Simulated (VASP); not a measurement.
# Zr3Cu (Pm-3m) in VASP: a series of runs

The runs below take Zr3Cu through single point, with r2SCAN.

Everything below comes from runs of VASP 6.6.1. Logs are shortened: lines on timing, memory, paths and dates and some standing lists are left out, and cuts for length are marked.

**1. The crystal as given**

Symmetry: Pm-3m, No. 221, cubic system. The conventional cell has a = 4.300 Å, b = 4.300 Å, c = 4.300 Å, α = 90.00°, β = 90.00°, γ = 90.00°. Around Zr (site symmetry 4/mmm) lie 8 Zr at 3.04 Å and 4 Cu at 3.04 Å. Cu (site symmetry m-3m) has 12 Zr at 3.04 Å as nearest neighbours.

The cell comes from a database or a generator and needn't be the stable form of this composition.

**2. Single point, r2SCAN**

POSCAR reads:

```
Zr3Cu
1.0
    4.3002449265      0.0000000000      0.0000000000
    0.0000000000      4.3002449265      0.0000000000
    0.0000000000      0.0000000000      4.3002449265
Zr Cu
3 1
Direct
    0.5000000000      0.5000000000      0.0000000000
    0.5000000000      0.0000000000      0.5000000000
    0.0000000000      0.5000000000      0.5000000000
    0.0000000000      0.0000000000      0.0000000000
```

INCAR.step1 reads:

```
PREC = Accurate ; ENCUT = 520
ISMEAR = 0 ; SIGMA = 0.1
LREAL = False ; LASPH = True
NELM = 100 ; NBANDS = 32
GGA = PE ; ALGO = Normal
EDIFF = 1E-4 ; LWAVE = True
LCHARG = False
```

INCAR.step2 reads:

```
PREC = Accurate ; ENCUT = 520
EDIFF = 1E-7 ; ISMEAR = 0
SIGMA = 0.1 ; LREAL = False
LASPH = True ; NELM = 100
ALGO = Normal ; ISIF = 2
LWAVE = False ; LCHARG = False
METAGGA = R2SCAN ; LMIXTAU = True
NBANDS = 32 ; ISTART = 1
```

KPOINTS reads:

```
regular mesh
0
Gamma
  10 10 10
```

Potentials or basis: VASP PAW PBE potentials, release 64 (Zr_sv, Cu).

Run with:

```console
$ cat potpaw_PBE.64/Zr_sv/POTCAR potpaw_PBE.64/Cu/POTCAR > POTCAR
$ cp INCAR.step1 INCAR
$ mpirun -np 1 vasp_std > vasp.out
$ cp INCAR.step2 INCAR
$ mpirun -np 1 vasp_std > vasp.out
```

OUTCAR:

```text
PREC = Accurate
   ENCUT = 520
   EDIFF = 1E-7
   ISMEAR = 0
   LREAL = False
   LASPH = True
   NELM = 100
   ISIF = 2
   METAGGA = R2SCAN
   ISTART = 1

 ion  position               nearest neighbor table
   1  0.500  0.500  0.000-   2 3.04   3 3.04   4 3.04   2 3.04   3 3.04   2 3.04   4 3.04   2 3.04
                             3 3.04   4 3.04   3 3.04   4 3.04
   2  0.500  0.000  0.500-   1 3.04   3 3.04   4 3.04   1 3.04   4 3.04   1 3.04   3 3.04   1 3.04
                             3 3.04   4 3.04   4 3.04   3 3.04
   3  0.000  0.500  0.500-   1 3.04   2 3.04   4 3.04   1 3.04   4 3.04   2 3.04   4 3.04   4 3.04
                             1 3.04   2 3.04   1 3.04   2 3.04
   4  0.000  0.000  0.000-   1 3.04   2 3.04   3 3.04   2 3.04   3 3.04   1 3.04   3 3.04   3 3.04
                             1 3.04   2 3.04   2 3.04   1 3.04

  LATTYP: Found a simple cubic cell.
 ALAT       =     4.3002449265

  Lattice vectors:

 A1 = (   4.3002449265,   0.0000000000,   0.0000000000)
 A2 = (   0.0000000000,   4.3002449265,   0.0000000000)
 A3 = (   0.0000000000,   0.0000000000,   4.3002449265)

Analysis of symmetry for initial positions (statically):
=====================================================================
 Subroutine PRICEL returns:
 Original cell was already a primitive cell.

 Routine SETGRP: Setting up the symmetry group for a
 simple cubic supercell.

 Subroutine GETGRP returns: Found 48 space group operations
 (whereof 48 operations were pure point group operations)
 out of a pool of 48 trial point group operations.

The static configuration has the point symmetry O_h .

Analysis of symmetry for dynamics (positions and initial velocities):
=====================================================================
 Subroutine PRICEL returns:
 Original cell was already a primitive cell.

 Routine SETGRP: Setting up the symmetry group for a
 simple cubic supercell.

 Subroutine GETGRP returns: Found 48 space group operations
 (whereof 48 operations were pure point group operations)
 out of a pool of 48 trial point group operations.

The dynamic configuration has the point symmetry O_h .

 Subroutine INISYM returns: Found 48 space group operations
 (whereof 48 operations are pure point group operations),
 and found     1 'primitive' translations

----------------------------------------------------------------------------------------

                                     Primitive cell

  volume of cell :      79.5206

  direct lattice vectors                    reciprocal lattice vectors
     4.300244926  0.000000000  0.000000000     0.232544894  0.000000000  0.000000000
     0.000000000  4.300244926  0.000000000     0.000000000  0.232544894  0.000000000
     0.000000000  0.000000000  4.300244926     0.000000000  0.000000000  0.232544894

  length of vectors
     4.300244926  4.300244926  4.300244926     0.232544894  0.232544894  0.232544894

  position of ions in fractional coordinates (direct lattice)
     0.500000000  0.500000000  0.000000000
     0.500000000  0.000000000  0.500000000
     0.000000000  0.500000000  0.500000000
     0.000000000  0.000000000  0.000000000

  ion indices of the primitive-cell ions
   primitive index   ion index
                 1           1
                 2           2
                 3           3
                 4           4

----------------------------------------------------------------------------------------

 KPOINTS: regular mesh

Automatic generation of k-mesh.
 Grid dimensions read from file:
 generate k-points for:   10   10   10

 Generating k-lattice:

  Cartesian coordinates                     Fractional coordinates (reciprocal lattice)
     0.023254489  0.000000000  0.000000000     0.100000000  0.000000000  0.000000000
     0.000000000  0.023254489  0.000000000     0.000000000  0.100000000  0.000000000
     0.000000000  0.000000000  0.023254489     0.000000000  0.000000000  0.100000000

  Length of vectors
     0.023254489  0.023254489  0.023254489

  Shift w.r.t. Gamma in fractional coordinates (k-lattice)
     0.000000000  0.000000000  0.000000000

 Subroutine IBZKPT returns following result:
 ===========================================

 Found     56 irreducible k-points:

 Following reciprocal coordinates:
            Coordinates               Weight
  0.000000  0.000000  0.000000      1.000000
  0.100000  0.000000  0.000000      6.000000
  0.200000  0.000000  0.000000      6.000000
  0.300000  0.000000  0.000000      6.000000
  0.400000  0.000000  0.000000      6.000000
  0.500000  0.000000  0.000000      3.000000
[... 16 lines left out ...]
  0.200000  0.100000  0.100000     24.000000
  0.300000  0.100000  0.100000     24.000000
 [... further k-points ...]
   k-points           NKPTS =     56   k-points in BZ     NKDIM =     56   number of bands    NBANDS=     32
   number of dos      NEDOS =    301   number of ions     NIONS =      4
   total plane-waves  NPLWV =  32768
   dimension x,y,z NGX =    32 NGY =   32 NGZ =   32
   dimension x,y,z NGXF=    64 NGYF=   64 NGZF=   64
   ions per type =               3   1
   NGX,Y,Z   is equivalent  to a cutoff of  12.37, 12.37, 12.37 a.u.
   NGXF,Y,Z  is equivalent  to a cutoff of  24.74, 24.74, 24.74 a.u.
 SYSTEM =  unknown system
   PREC   = accura    normal or accurate (medium, high low for compatibility)
   ISTART =      1    job   : 0-new  1-cont  2-samecut
   ICHARG =      0    charge: 1-file 2-atom 10-const
   ISPIN  =      1    spin polarized calculation?
   LNONCOLLINEAR =      F non collinear calculations
   LSORBIT =      F    spin-orbit coupling
   LASPH  =      T    aspherical Exc in radial PAW
   ENCUT  =  520.0 eV  38.22 Ry    6.18 a.u.   8.00  8.00  8.00*2*pi/ulx,y,z
   NELM   =    100;   NELMIN=  2; NELMDL=  0     # of ELM steps
   EDIFF  = 0.1E-06   stopping-criterion for ELM
   LREAL  =      F    real-space projection
   EDIFFG = 0.1E-05   stopping-criterion for IOM
   NSW    =      0    number of steps for IOM
   IBRION =     -1    ionic relax: 0-MD 1-quasi-New 2-CG
   NFREE  =      0    steps in history (QN), initial steepest desc. (CG)
   ISIF   =      2    stress and relaxation
   ISYM   =      2    0-nonsym 1-usesym 2-fastsym
   POTIM  = 0.5000    time-step for ionic-motion
   TEBEG  =    0.0;   TEEND  =   0.0 temperature during run
   PSTRESS=    0.0 pullay stress
   NELECT =      47.0000    total number of electrons
   NUPDOWN=      -1.0000    fix difference up-down
   EMIN   =  10.00;   EMAX   =-10.00  energy-range for DOS
   EFERMI =   0.00;   METHOD = LEGACY
   ISMEAR =     0;   SIGMA  =   0.10  broadening in eV -4-tet -1-fermi 0-gaus
   EFERMI_NEDOS =   21; number of points for ismear=-14 and -15
   IALGO  =     38    algorithm
   IMIX   =      4    mixing-type and parameters
     AMIX     =   0.40;   BMIX     =  1.00
     AMIX_MAG =   1.60;   BMIX_MAG =  1.00
  volume/ion in A,a.u.               =      19.88       134.16
  Fermi-wavevector in a.u.,A,eV,Ry     =   1.373876  2.596250 25.681483  1.887536
  Thomas-Fermi vector in A             =   2.499354
   LORBIT       =      0    0 simple, 1 ext, 2 COOP (PROOUT), +10 PAW based schemes
   METAGGA = R2SCAN    functional components
   LHFCALC =     F    Hartree Fock is set to
   AEXX    =    0.0000 exact exchange contribution
   IVDW    =     0    specifies the selected vdW correction
   LEPSILON=     F    determine dielectric tensor
   LRPA    =     F    only Hartree local field effects (RPA)
 non-spin polarized calculation
 Gauss-broadening in eV      SIGMA  =   0.10
  energy-cutoff  :      520.00
  volume of cell :       79.52
 maximum number of plane-waves:      2184
 NGX is ok and might be reduce to    32
   NGX = 15   NGY = 15   NGZ = 15

 number of electron      47.0000004 magnetization

 Free energy of the ion-electron system (eV)
  ---------------------------------------------------
  ext. energy  EPLUGINS =         0.00000000
  ---------------------------------------------------
  free energy    TOTEN  =       -78.81238135 eV

  energy without entropy =      -78.78217213  energy(sigma->0) =      -78.79727674

 E-fermi :   8.7697     XC(G=0): -12.3756

 val. band max:        8.7683277324   @ k =   0.4000   0.3000   0.3000
 cond. band min:       8.7761316419   @ k =   0.3000   0.3000   0.2000
 fundamental gap:      0.0078039095
 Fermi energy:         8.7696787588

 k-point     1 :       0.0000    0.0000    0.0000
  band No.  band energies     occupation
      1     -41.4528      2.00000
      2     -41.1735      2.00000
      3     -41.1735      2.00000
      4     -19.2413      2.00000
      5     -19.2413      2.00000
      6     -19.2413      2.00000
[... 24 lines left out ...]
     31      14.0113      0.00000
     32      14.0113      0.00000

 k-point     2 :       0.1000    0.0000    0.0000
  band No.  band energies     occupation
      1     -41.4468      2.00000
      2     -41.1796      2.00000
      3     -41.1734      2.00000
      4     -19.2268      2.00000
      5     -19.2268      2.00000
      6     -19.2197      2.00000
[... 24 lines left out ...]
     31      13.7583      0.00000
     32      14.0100      0.00000

 k-point     3 :       0.2000    0.0000    0.0000
  band No.  band energies     occupation
      1     -41.4296      2.00000
      2     -41.1971      2.00000
      3     -41.1731      2.00000
      4     -19.1860      2.00000
      5     -19.1860      2.00000
      6     -19.1561      2.00000
[... 24 lines left out ...]
     31      13.0717      0.00000
     32      13.9665      0.00000

 k-point     4 :       0.3000    0.0000    0.0000
  band No.  band energies     occupation
      1     -41.4038      2.00000
      2     -41.2232      2.00000
      3     -41.1728      2.00000
      4     -19.1276      2.00000
      5     -19.1276      2.00000
      6     -19.0543      2.00000
[... 654 lines left out ...]
     31      13.5981      0.00000
     32      13.5981      0.00000

 k-point    23 :       0.2000    0.1000    0.1000
  band No.  band energies     occupation
      1     -41.4186      2.00000
      2     -41.1990      2.00000
      3     -41.1820      2.00000
      4     -19.2481      2.00000
      5     -19.1225      2.00000
      6     -19.0752      2.00000
[... 24 lines left out ...]
     31      13.3329      0.00000
     32      13.6177      0.00000

 k-point    24 :       0.3000    0.1000    0.1000
  band No.  band energies     occupation
      1     -41.3938      2.00000
      2     -41.2240      2.00000
      3     -41.1817      2.00000
      4     -19.2081      2.00000
      5     -19.0648      2.00000
      6     -18.9781      2.00000
[... 24 lines left out ...]
     31      13.1793      0.00000
     32      13.3342      0.00000

 [... further k-points ...]
[... 5 lines left out ...]
  --------------------------------------------------------------------------------------
  -------------------------------------------------------------------------------------
  Total        0.0464650      0.0464650      0.0464650      0.0000000     -0.0000000     -0.0000000
  in kB        0.9361741      0.9361741      0.9361741      0.0000000     -0.0000000     -0.0000000
  external PRESSURE =       0.9361741 kB  Pullay stress =       0.0000000 kB

 VOLUME and BASIS-vectors are now :
 -----------------------------------------------------------------------------
  energy-cutoff  :      520.00
  volume of cell :       79.52
      direct lattice vectors                 reciprocal lattice vectors
     4.300244926  0.000000000  0.000000000     0.232544894  0.000000000  0.000000000
     0.000000000  4.300244926  0.000000000     0.000000000  0.232544894  0.000000000
     0.000000000  0.000000000  4.300244926     0.000000000  0.000000000  0.232544894

 POSITION                                       TOTAL-FORCE (eV/Angst)
 -----------------------------------------------------------------------------------
      2.15012      2.15012      0.00000         0.000000      0.000000      0.000000
      2.15012      0.00000      2.15012         0.000000      0.000000      0.000000
      0.00000      2.15012      2.15012         0.000000      0.000000      0.000000
      0.00000      0.00000      0.00000         0.000000      0.000000      0.000000
 -----------------------------------------------------------------------------------
    total drift:                                0.000000     -0.000000     -0.000000

  FREE ENERGIE OF THE ION-ELECTRON SYSTEM (eV)
  ---------------------------------------------------
  free  energy   TOTEN  =       -78.8123813509 eV

  energy  without entropy=      -78.7821721281  energy(sigma->0) =      -78.79727674
```

Run time: 4.2 min. Hardware: 1 thread of Intel Xeon Platinum 8488C (Sapphire Rapids), shared host; peak memory 0.27 GiB.

Results:

| Quantity | Value |
| --- | --- |
| Free energy | -78.8124 eV |
| Pressure | 0.1 GPa |
| Band gap on the k mesh | none (metal or under the smearing width) |

Caveat: the PAW data sets were made with another functional, which shifts forces and pressure a little.

**3. Single point, r2SCAN**

POSCAR is that of step 2.

INCAR.step1 reads:

```
SYSTEM = Zr3Cu
PREC = Accurate
ENCUT = 520
ISMEAR = 0
SIGMA = 0.1
LREAL = .False.
LASPH = .True.
NELM = 100
NBANDS = 32
GGA = PE
ALGO = Normal
EDIFF = 1E-4
LWAVE = .True.
LCHARG = .False.
```

INCAR.step2 reads:

```
SYSTEM = Zr3Cu
PREC = Accurate
ENCUT = 520
EDIFF = 1E-6
ISMEAR = 0
SIGMA = 0.1
LREAL = .False.
LASPH = .True.
NELM = 100
ALGO = Normal
ISIF = 2
LWAVE = .False.
LCHARG = .False.
METAGGA = R2SCAN
LMIXTAU = .True.
NBANDS = 32
ISTART = 1
```

KPOINTS reads:

```
Automatic mesh
0
Gamma
  10 10 10
  0 0 0
```

Potentials or basis: VASP PAW PBE potentials, release 64 (Zr_sv, Cu).

Run with:

```console
$ cat potpaw_PBE.64/Zr_sv/POTCAR potpaw_PBE.64/Cu/POTCAR > POTCAR
$ cp INCAR.step1 INCAR
$ mpirun -np 1 vasp_std > vasp.out
$ cp INCAR.step2 INCAR
$ mpirun -np 1 vasp_std > vasp.out
```

Wall time 3.6 min (1 thread of Intel Xeon Platinum 8488C (Sapphire Rapids), shared host); peak memory 0.27 GiB.

Results (log left out):

```
Free energy            : -78.8124 eV
Pressure               : 0.1 GPa
Band gap on the k mesh : none (metal or under the smearing width)
```

Levels at points of the mesh, in eV from the Fermi level:
| k point | band 21 | band 22 | band 23 | band 24 | band 25 | band 26 | band 27 | band 28 |
| --- | --- | --- | --- | --- | --- | --- | --- | --- |
| (0.00, 0.00, 0.00) | -1.03 | -1.03 | -0.46 | -0.46 | 2.85 | 2.85 | 2.85 | 3.44 |
| (0.50, 0.00, 0.00) | -1.09 | -0.80 | -0.80 | 0.86 | 1.16 | 1.16 | 1.79 | 2.23 |
| (0.50, 0.50, 0.00) | -1.16 | -0.96 | -0.25 | -0.19 | -0.19 | 1.36 | 1.36 | 2.63 |
| (0.50, 0.50, 0.50) | -1.47 | 0.67 | 0.67 | 0.67 | 1.16 | 1.16 | 1.16 | 1.93 |

Caveat: the PAW data sets were made with another functional, which shifts forces and pressure a little.

**4. Single point, r2SCAN**

This run uses another cell than the first one, of 20.48 Å³/atom, 1.030 times its volume.

POSCAR reads:

```
Zr3Cu
1.0
    4.3428243781      0.0000000000      0.0000000000
    0.0000000000      4.3428243781      0.0000000000
    0.0000000000      0.0000000000      4.3428243781
Zr Cu
3 1
Direct
    0.5000000000      0.5000000000      0.0000000000
    0.5000000000      0.0000000000      0.5000000000
    0.0000000000      0.5000000000      0.5000000000
    0.0000000000      0.0000000000      0.0000000000
```

INCAR.step1 reads:

```
SYSTEM = Zr3Cu
  ALGO = Normal
  EDIFF = 1E-4
  ENCUT = 520
  GGA = PE
  ISMEAR = 0
  LASPH = .TRUE.
  LCHARG = .FALSE.
  LREAL = .FALSE.
  LWAVE = .TRUE.
  NBANDS = 32
  NELM = 100
  PREC = Accurate
  SIGMA = 0.1
```

INCAR.step2 reads:

```
SYSTEM = Zr3Cu
  ALGO = Normal
  EDIFF = 1E-6
  ENCUT = 520
  ISIF = 2
  ISMEAR = 0
  ISTART = 1
  LASPH = .TRUE.
  LCHARG = .FALSE.
  LMIXTAU = .TRUE.
  LREAL = .FALSE.
  LWAVE = .FALSE.
  METAGGA = R2SCAN
  NBANDS = 32
  NELM = 100
  PREC = Accurate
  SIGMA = 0.1
```

KPOINTS reads:

```
k-points
0
G
  10 10 10
  0 0 0
```

Run with:

```console
$ cat potpaw_PBE.64/Zr_sv/POTCAR potpaw_PBE.64/Cu/POTCAR > POTCAR
$ cp INCAR.step1 INCAR
$ mpirun -np 1 vasp_std > vasp.out
$ cp INCAR.step2 INCAR
$ mpirun -np 1 vasp_std > vasp.out
```

Run time: 3.6 min. Hardware: 1 thread of Intel Xeon Platinum 8488C (Sapphire Rapids), shared host; peak memory 0.27 GiB.

The run converged. Its results:

- Free energy: -78.7930 eV
- Pressure: -2.7 GPa
- Band gap on the k mesh: none (metal or under the smearing width)

Levels at points of the mesh, in eV from the Fermi level:
| k point | band 21 | band 22 | band 23 | band 24 | band 25 | band 26 | band 27 | band 28 |
| --- | --- | --- | --- | --- | --- | --- | --- | --- |
| (0.00, 0.00, 0.00) | -0.99 | -0.99 | -0.45 | -0.45 | 2.74 | 2.74 | 2.74 | 3.35 |
| (0.50, 0.00, 0.00) | -1.03 | -0.77 | -0.77 | 0.84 | 1.11 | 1.11 | 1.75 | 2.18 |
| (0.50, 0.50, 0.00) | -1.08 | -1.00 | -0.25 | -0.15 | -0.15 | 1.32 | 1.32 | 2.58 |
| (0.50, 0.50, 0.50) | -1.44 | 0.61 | 0.61 | 0.61 | 1.15 | 1.15 | 1.15 | 1.77 |

Caveat: the PAW data sets were made with another functional, which shifts forces and pressure a little.
